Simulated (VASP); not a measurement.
# ZrVSi (P4/nmm) in VASP: further runs

ZrVSi is run at these levels: PBEsol; tasks: single point, relaxation of cell and atoms.

Program: VASP 6.6.1. These are calculated values, not measurements. Logs are shortened: lines on timing, memory, paths and dates and some standing lists are left out, and cuts for length are marked.

## Step 1: The cell of the first run

It takes space group P4/nmm (No. 129, tetragonal). Conventional cell: a = 3.581 Å, b = 3.581 Å, c = 7.060 Å, α = 90.00°, β = 90.00°, γ = 90.00°. Zr (site symmetry 4mm) has 5 Si at 2.65 to 2.77 Å and 4 V at 3.11 Å and 8 Zr at 3.21 to 3.58 Å within 3.6 Å. Within 3.3 Å of V (site symmetry -4m2) lie 4 Si at 2.50 Å and 4 V at 2.53 Å and 4 Zr at 3.11 Å. Within 3.3 Å of Si (site symmetry 4mm) lie 4 V at 2.50 Å and 5 Zr at 2.65 to 2.77 Å.

## Step 2: Single point, PBEsol

INCAR reads:

```
PREC = Accurate ; ENCUT = 530
EDIFF = 1E-6 ; ISMEAR = 0
SIGMA = 0.1 ; LREAL = False
LASPH = True ; NELM = 300
ALGO = All ; ISIF = 2
LWAVE = False ; LCHARG = False
GGA = PS ; NBANDS = 38
GGA_COMPAT = False ; ISEARCH = 1
KPAR = 4
```

KPOINTS reads:

```
regular mesh
0
Gamma
  10 10 6
```

POSCAR reads:

```
ZrVSi
1.0
    3.5811305240      0.0000000000      0.0000000000
    0.0000000000      3.5811305240      0.0000000000
    0.0000000000      0.0000000000      7.0598455584
Zr V Si
2 2 2
Direct
    0.5000000000      0.0000000000      0.6400495904
    0.0000000000      0.5000000000      0.3599504096
    0.0000000000      0.0000000000      0.0000000000
    0.5000000000      0.5000000000      0.0000000000
    0.5000000000      0.0000000000      0.2470424355
    0.0000000000      0.5000000000      0.7529575645
```

Potentials or basis: VASP PAW PBE potentials, release 64 (Zr_sv, V_sv, Si).

On the command line:

```
> cat potpaw_PBE.64/Zr_sv/POTCAR potpaw_PBE.64/V_sv/POTCAR potpaw_PBE.64/Si/POTCAR > POTCAR
> mpirun -np 4 vasp_std > vasp.out
```

OUTCAR:

```text
PREC = Accurate
   ENCUT = 530
   EDIFF = 1E-6
   ISMEAR = 0
   LREAL = False
   LASPH = True
   NELM = 300
   ISIF = 2
   GGA = PS

 ion  position               nearest neighbor table
   1  0.500  0.000  0.640-   6 2.65   6 2.65   6 2.65   6 2.65   5 2.77   3 3.11   3 3.11   4 3.11
                             4 3.11   2 3.21   2 3.21   2 3.21   2 3.21
   2  0.000  0.500  0.360-   5 2.65   5 2.65   5 2.65   5 2.65   6 2.77   3 3.11   4 3.11   4 3.11
                             3 3.11   1 3.21   1 3.21   1 3.21   1 3.21
   3  0.000  0.000  0.000-   5 2.50   6 2.50   6 2.50   5 2.50   4 2.53   4 2.53   4 2.53   4 2.53
                             1 3.11   2 3.11   2 3.11   1 3.11
   4  0.500  0.500  0.000-   5 2.50   6 2.50   5 2.50   6 2.50   3 2.53   3 2.53   3 2.53   3 2.53
                             2 3.11   1 3.11   2 3.11   1 3.11
   5  0.500  0.000  0.247-   3 2.50   4 2.50   4 2.50   3 2.50   2 2.65   2 2.65   2 2.65   2 2.65
                             1 2.77
   6  0.000  0.500  0.753-   3 2.50   4 2.50   3 2.50   4 2.50   1 2.65   1 2.65   1 2.65   1 2.65
                             2 2.77

  LATTYP: Found a simple tetragonal cell.
 ALAT       =     3.5811305240
 C/A-ratio  =     1.9714013525

  Lattice vectors:

 A1 = (   3.5811305240,   0.0000000000,   0.0000000000)
 A2 = (   0.0000000000,   3.5811305240,   0.0000000000)
 A3 = (   0.0000000000,   0.0000000000,   7.0598455584)

Analysis of symmetry for initial positions (statically):
=====================================================================
 Subroutine PRICEL returns:
 Original cell was already a primitive cell.

 Routine SETGRP: Setting up the symmetry group for a
 simple tetragonal supercell.

 Subroutine GETGRP returns: Found 16 space group operations
 (whereof  8 operations were pure point group operations)
 out of a pool of 16 trial point group operations.

The static configuration has the point symmetry D_2d.
 The point group associated with its full space group is D_4h.

Analysis of symmetry for dynamics (positions and initial velocities):
=====================================================================
 Subroutine PRICEL returns:
 Original cell was already a primitive cell.

 Routine SETGRP: Setting up the symmetry group for a
 simple tetragonal supercell.

 Subroutine GETGRP returns: Found 16 space group operations
 (whereof  8 operations were pure point group operations)
 out of a pool of 16 trial point group operations.

The dynamic configuration has the point symmetry D_2d.
 The point group associated with its full space group is D_4h.

 Subroutine INISYM returns: Found 16 space group operations
 (whereof  8 operations are pure point group operations),
 and found     1 'primitive' translations

----------------------------------------------------------------------------------------

                                     Primitive cell

  volume of cell :      90.5390

  direct lattice vectors                    reciprocal lattice vectors
     3.581130524  0.000000000  0.000000000     0.279241428  0.000000000  0.000000000
     0.000000000  3.581130524  0.000000000     0.000000000  0.279241428  0.000000000
     0.000000000  0.000000000  7.059845558     0.000000000  0.000000000  0.141646158

  length of vectors
     3.581130524  3.581130524  7.059845558     0.279241428  0.279241428  0.141646158

  position of ions in fractional coordinates (direct lattice)
     0.500000000  0.000000000  0.640049590
     0.000000000  0.500000000  0.359950410
     0.000000000  0.000000000  0.000000000
     0.500000000  0.500000000  0.000000000
     0.500000000  0.000000000  0.247042435
     0.000000000  0.500000000  0.752957565

  ion indices of the primitive-cell ions
   primitive index   ion index
                 1           1
                 2           2
                 3           3
                 4           4
                 5           5
                 6           6

----------------------------------------------------------------------------------------

 KPOINTS: regular mesh

Automatic generation of k-mesh.
 Grid dimensions read from file:
 generate k-points for:   10   10    6

 Generating k-lattice:

  Cartesian coordinates                     Fractional coordinates (reciprocal lattice)
     0.027924143  0.000000000  0.000000000     0.100000000  0.000000000  0.000000000
     0.000000000  0.027924143  0.000000000     0.000000000  0.100000000  0.000000000
     0.000000000  0.000000000  0.023607693     0.000000000  0.000000000  0.166666667

  Length of vectors
     0.027924143  0.027924143  0.023607693

  Shift w.r.t. Gamma in fractional coordinates (k-lattice)
     0.000000000  0.000000000  0.000000000

 Subroutine IBZKPT returns following result:
 ===========================================

 Found     84 irreducible k-points:

 Following reciprocal coordinates:
            Coordinates               Weight
  0.000000  0.000000  0.000000      1.000000
  0.100000  0.000000  0.000000      4.000000
  0.200000  0.000000  0.000000      4.000000
  0.300000  0.000000  0.000000      4.000000
  0.400000  0.000000  0.000000      4.000000
  0.500000  0.000000  0.000000      2.000000
[... 16 lines left out ...]
  0.100000  0.000000  0.166667      8.000000
  0.200000  0.000000  0.166667      8.000000
 [... further k-points ...]
   k-points           NKPTS =     84   k-points in BZ     NKDIM =     84   number of bands    NBANDS=     38
   number of dos      NEDOS =    301   number of ions     NIONS =      6
   total plane-waves  NPLWV =  42336
   dimension x,y,z NGX =    28 NGY =   28 NGZ =   54
   dimension x,y,z NGXF=    56 NGYF=   56 NGZF=  108
   ions per type =               2   2   2
   NGX,Y,Z   is equivalent  to a cutoff of  13.00, 13.00, 12.72 a.u.
   NGXF,Y,Z  is equivalent  to a cutoff of  26.00, 26.00, 25.43 a.u.
 SYSTEM =  unknown system
   PREC   = accura    normal or accurate (medium, high low for compatibility)
   ISTART =      0    job   : 0-new  1-cont  2-samecut
   ICHARG =      2    charge: 1-file 2-atom 10-const
   ISPIN  =      1    spin polarized calculation?
   LNONCOLLINEAR =      F non collinear calculations
   LSORBIT =      F    spin-orbit coupling
   LASPH  =      T    aspherical Exc in radial PAW
   ENCUT  =  530.0 eV  38.95 Ry    6.24 a.u.   6.72  6.72 13.25*2*pi/ulx,y,z
   NELM   =    300;   NELMIN=  2; NELMDL= -5     # of ELM steps
   EDIFF  = 0.1E-05   stopping-criterion for ELM
   LREAL  =      F    real-space projection
   EDIFFG = 0.1E-04   stopping-criterion for IOM
   NSW    =      0    number of steps for IOM
   IBRION =     -1    ionic relax: 0-MD 1-quasi-New 2-CG
   NFREE  =      0    steps in history (QN), initial steepest desc. (CG)
   ISIF   =      2    stress and relaxation
   ISYM   =      2    0-nonsym 1-usesym 2-fastsym
   POTIM  = 0.5000    time-step for ionic-motion
   TEBEG  =    0.0;   TEEND  =   0.0 temperature during run
   PSTRESS=    0.0 pullay stress
   NELECT =      58.0000    total number of electrons
   NUPDOWN=      -1.0000    fix difference up-down
   EMIN   =  10.00;   EMAX   =-10.00  energy-range for DOS
   EFERMI =   0.00;   METHOD = LEGACY
   ISMEAR =     0;   SIGMA  =   0.10  broadening in eV -4-tet -1-fermi 0-gaus
   EFERMI_NEDOS =   21; number of points for ismear=-14 and -15
   IALGO  =     58    algorithm
   IMIX   =      4    mixing-type and parameters
     AMIX     =   0.40;   BMIX     =  1.00
     AMIX_MAG =   1.60;   BMIX_MAG =  1.00
  volume/ion in A,a.u.               =      15.09       101.83
  Fermi-wavevector in a.u.,A,eV,Ry     =   1.411256  2.666886 27.097937  1.991642
  Thomas-Fermi vector in A             =   2.533126
   LORBIT       =      0    0 simple, 1 ext, 2 COOP (PROOUT), +10 PAW based schemes
   GGA     = PS    functional components
   LHFCALC =     F    Hartree Fock is set to
   AEXX    =    0.0000 exact exchange contribution
   IVDW    =     0    specifies the selected vdW correction
   LEPSILON=     F    determine dielectric tensor
   LRPA    =     F    only Hartree local field effects (RPA)
 non-spin polarized calculation
 Gauss-broadening in eV      SIGMA  =   0.10
  energy-cutoff  :      530.00
  volume of cell :       90.54
 maximum number of plane-waves:      2544
 NGX is ok and might be reduce to    28
   NGX = 13   NGY = 13   NGZ = 27

 number of electron      57.9999998 magnetization

 Free energy of the ion-electron system (eV)
  ---------------------------------------------------
  ext. energy  EPLUGINS =         0.00000000
  ---------------------------------------------------
  free energy    TOTEN  =       -53.61797903 eV

  energy without entropy =      -53.60456138  energy(sigma->0) =      -53.61127020

 E-fermi :  10.4102     XC(G=0): -12.2879

 val. band max:       10.4021812919   @ k =   0.3000   0.1000   0.3333
 cond. band min:      10.4118773571   @ k =   0.5000   0.1000   0.3333
 fundamental gap:      0.0096960652
 Fermi energy:        10.4101696214

 k-point     1 :       0.0000    0.0000    0.0000
  band No.  band energies     occupation
      1     -53.2074      2.00000
      2     -52.9808      2.00000
      3     -37.5309      2.00000
      4     -37.4351      2.00000
      5     -27.4092      2.00000
      6     -27.4092      2.00000
[... 30 lines left out ...]
     37      13.3015      0.00000
     38      13.3329      0.00000

 k-point     2 :       0.1000    0.0000    0.0000
  band No.  band energies     occupation
      1     -53.2018      2.00000
      2     -52.9863      2.00000
      3     -37.5272      2.00000
      4     -37.4361      2.00000
      5     -27.3957      2.00000
      6     -27.3933      2.00000
[... 30 lines left out ...]
     37      13.2718      0.00000
     38      13.7173      0.00000

 k-point     3 :       0.2000    0.0000    0.0000
  band No.  band energies     occupation
      1     -53.1855      2.00000
      2     -53.0022      2.00000
      3     -37.5170      2.00000
      4     -37.4394      2.00000
      5     -27.3557      2.00000
      6     -27.3468      2.00000
[... 30 lines left out ...]
     37      13.2944      0.00000
     38      13.4214      0.00000

 k-point     4 :       0.3000    0.0000    0.0000
  band No.  band energies     occupation
      1     -53.1603      2.00000
      2     -53.0271      2.00000
      3     -37.5021      2.00000
      4     -37.4456      2.00000
      5     -27.2909      2.00000
      6     -27.2741      2.00000
[... 30 lines left out ...]
     37      13.3029      0.00000
     38      13.5997      0.00000
[... 703 lines left out ...]
      4     -37.4350      2.00000
      5     -27.4092      2.00000
      6     -27.4092      2.00000
[... 30 lines left out ...]
     37      13.4043      0.00000
     38      13.6827      0.00000

 k-point    23 :       0.1000    0.0000    0.1667
  band No.  band energies     occupation
      1     -53.2018      2.00000
      2     -52.9863      2.00000
      3     -37.5273      2.00000
      4     -37.4360      2.00000
      5     -27.3957      2.00000
      6     -27.3933      2.00000
[... 30 lines left out ...]
     37      13.5732      0.00000
     38      13.5911      0.00000

 k-point    24 :       0.2000    0.0000    0.1667
  band No.  band energies     occupation
      1     -53.1855      2.00000
      2     -53.0022      2.00000
      3     -37.5170      2.00000
      4     -37.4393      2.00000
      5     -27.3557      2.00000
      6     -27.3468      2.00000
[... 30 lines left out ...]
     37      13.1969      0.00000
     38      13.6185      0.00000

 [... further k-points ...]

------------------------ aborting loop because EDIFF is reached ----------------------------------------

  FORCE on cell =-STRESS in cart. coord.  units (eV):
  Direction    XX          YY          ZZ          XY          YZ          ZX
  --------------------------------------------------------------------------------------
  -------------------------------------------------------------------------------------
  Total        5.7688924      5.7688924      5.7591856      0.0000000      0.0000000      0.0000000
  in kB      102.0863136    102.0863136    101.9145419      0.0000000      0.0000000      0.0000000
  external PRESSURE =     102.0290563 kB  Pullay stress =       0.0000000 kB

 VOLUME and BASIS-vectors are now :
 -----------------------------------------------------------------------------
  energy-cutoff  :      530.00
  volume of cell :       90.54
      direct lattice vectors                 reciprocal lattice vectors
     3.581130524  0.000000000  0.000000000     0.279241428  0.000000000  0.000000000
     0.000000000  3.581130524  0.000000000     0.000000000  0.279241428  0.000000000
     0.000000000  0.000000000  7.059845558     0.000000000  0.000000000  0.141646158

 POSITION                                       TOTAL-FORCE (eV/Angst)
 -----------------------------------------------------------------------------------
      1.79057      0.00000      4.51865        -0.000000      0.000000     -0.003497
      0.00000      1.79057      2.54119         0.000000     -0.000000      0.003497
      0.00000      0.00000      0.00000        -0.000000      0.000000      0.000000
      1.79057      1.79057      0.00000        -0.000000     -0.000000      0.000000
      1.79057      0.00000      1.74408         0.000000      0.000000      0.003164
      0.00000      1.79057      5.31576         0.000000      0.000000     -0.003164
 -----------------------------------------------------------------------------------
    total drift:                                0.000000      0.000000      0.000000

  FREE ENERGIE OF THE ION-ELECTRON SYSTEM (eV)
  ---------------------------------------------------
  free  energy   TOTEN  =       -53.6179790297 eV

  energy  without entropy=      -53.6045635266  energy(sigma->0) =      -53.61127128
```

Wall time 4.1 min (4 MPI ranks of Intel Xeon Platinum 8375C at 2.90GHz (Ice Lake), shared host); peak memory 0.62 GiB.

Results:

| Property | Result |
| --- | --- |
| Free energy | -53.6180 eV |
| Pressure | 10.2 GPa |
| Largest force | 0.003 eV/Å |
| Band gap on the k mesh | zero (bands 29 and 30 overlap by 1.26 eV) |

Forces in eV/Å, atoms in the order of the input:
```
Zr   0.000  0.000 -0.003
Zr   0.000  0.000  0.003
V    0.000  0.000  0.000
V    0.000  0.000  0.000
Si   0.000  0.000  0.003
Si   0.000  0.000 -0.003
```

Levels at points of the mesh, in eV from the Fermi level:
```tsv
k point	band 25	band 26	band 27	band 28	band 29	band 30	band 31	band 32	band 33	band 34
(0.00, 0.00, 0.00)	-1.81	-0.95	-0.14	0.10	0.10	1.24	1.25	1.66	1.72	2.52
(0.50, 0.00, 0.00)	-1.38	-1.38	-0.73	-0.73	-0.09	-0.09	0.83	0.83	1.26	1.26
(0.50, 0.50, 0.00)	-0.99	-0.99	-0.71	-0.71	-0.55	-0.55	1.25	1.25	2.18	2.18
(0.00, 0.00, 0.50)	-1.22	-1.13	-1.07	-0.22	-0.22	1.55	1.76	1.76	1.78	1.78
(0.50, 0.00, 0.50)	-1.31	-1.31	-0.18	-0.18	0.12	0.12	0.47	0.47	1.27	1.27
(0.50, 0.50, 0.50)	-1.38	-1.38	-1.02	-1.02	-0.59	-0.59	1.30	1.30	2.17	2.17
```

Caveat: the cell stands under pressure; the PAW data sets were made with another functional, which shifts forces and pressure a little.

(Part 1 of 2 ends here.)
